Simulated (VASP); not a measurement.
# SrSi3Au: band structure with PBE

SrSi3Au:

```xyz
5
Lattice="-2.2138 2.2138 4.9549 2.2138 -2.2138 4.9549 2.2138 2.2138 -4.9549" Properties=species:S:1:pos:R:3 pbc="T T T"
Au    0.0000    0.0000    6.2752
Sr    0.0000    0.0000    9.9005
Si    0.0000    2.2138    2.5352
Si    2.2138    0.0000    2.5352
Si    0.0000    0.0000    3.7512
```

The cell is a database's computed one.

```yaml
Program: VASP 6.6.1
Task: band structure
Functional: PBE
Potentials_or_basis: VASP PAW PBE potentials, release 54 (Au, Sr_sv, Si)
Cutoff: 500 eV
k_mesh: 9 × 9 × 9
Occupations: fermi-dirac, width 0.05 eV
Spin: no spin polarisation
Further_INCAR_settings: ALGO = Normal; EDIFF = 1e-06
```

| Property | Result |
| --- | --- |
| Band gap along the path | none (metal or under the smearing width) |

Levels at the corners of the path, in eV from the Fermi level:
| point | band 12 | band 13 | band 14 | band 15 | band 16 | band 17 | band 18 | band 19 | band 20 |
| --- | --- | --- | --- | --- | --- | --- | --- | --- | --- |
| Γ | -4.14 | -3.85 | -3.23 | -3.23 | -0.18 | 0.04 | 0.04 | 0.46 | 3.61 |
| X | -5.37 | -4.84 | -3.20 | -3.05 | -2.50 | 1.64 | 3.10 | 3.32 | 3.54 |
| X | -5.37 | -4.84 | -3.20 | -3.05 | -2.50 | 1.64 | 3.10 | 3.32 | 3.54 |
| Y | -5.31 | -4.43 | -3.90 | -2.28 | -2.23 | 1.53 | 2.37 | 2.97 | 3.51 |
| Y | -5.31 | -4.43 | -3.90 | -2.28 | -2.23 | 1.53 | 2.37 | 2.97 | 3.51 |
| S | -5.47 | -3.26 | -2.51 | -2.19 | -0.68 | -0.47 | 0.61 | 2.69 | 2.79 |
| S | -5.47 | -3.26 | -2.51 | -2.19 | -0.68 | -0.47 | 0.61 | 2.69 | 2.79 |
| Γ | -4.14 | -3.85 | -3.23 | -3.23 | -0.18 | 0.04 | 0.04 | 0.46 | 3.60 |
| Γ | -4.14 | -3.85 | -3.23 | -3.23 | -0.18 | 0.04 | 0.04 | 0.46 | 3.61 |
| Z | -3.78 | -3.78 | -3.50 | -1.39 | 1.34 | 1.38 | 1.38 | 1.81 | 2.22 |
| Z | -3.78 | -3.78 | -3.50 | -1.39 | 1.34 | 1.38 | 1.38 | 1.81 | 2.22 |
| S1 | -5.47 | -3.26 | -2.51 | -2.19 | -0.68 | -0.47 | 0.61 | 2.69 | 2.79 |
| S1 | -5.47 | -3.26 | -2.51 | -2.19 | -0.68 | -0.47 | 0.61 | 2.69 | 2.79 |
| N | -4.50 | -4.24 | -2.99 | -1.91 | -0.89 | -0.65 | 0.86 | 1.60 | 1.88 |
| N | -4.50 | -4.24 | -2.99 | -1.91 | -0.89 | -0.65 | 0.86 | 1.60 | 1.88 |
| P | -5.13 | -5.13 | -3.00 | -2.75 | -2.75 | 0.78 | 3.51 | 3.51 | 3.52 |
| P | -5.13 | -5.13 | -3.00 | -2.75 | -2.75 | 0.78 | 3.51 | 3.51 | 3.52 |
| Y1 | -5.31 | -4.43 | -3.90 | -2.28 | -2.23 | 1.53 | 2.37 | 2.97 | 3.51 |
| Y1 | -5.31 | -4.43 | -3.90 | -2.28 | -2.23 | 1.53 | 2.37 | 2.97 | 3.51 |
| Z | -3.78 | -3.78 | -3.50 | -1.39 | 1.34 | 1.38 | 1.38 | 1.81 | 2.22 |
| X | -5.37 | -4.84 | -3.20 | -3.05 | -2.50 | 1.64 | 3.10 | 3.32 | 3.54 |
| P | -5.13 | -5.13 | -3.00 | -2.75 | -2.75 | 0.78 | 3.51 | 3.51 | 3.52 |

It took 3 min on 1 thread of Intel(R) Xeon(R) 6975P-C (Granite Rapids), with other jobs on the host, peak memory 0.47 GiB.

Caveat: the log is that of the step along the path at fixed density, whose energy, stress, charges and moments have no meaning; spin-orbit coupling is left out, which moves the levels of the heavy elements.
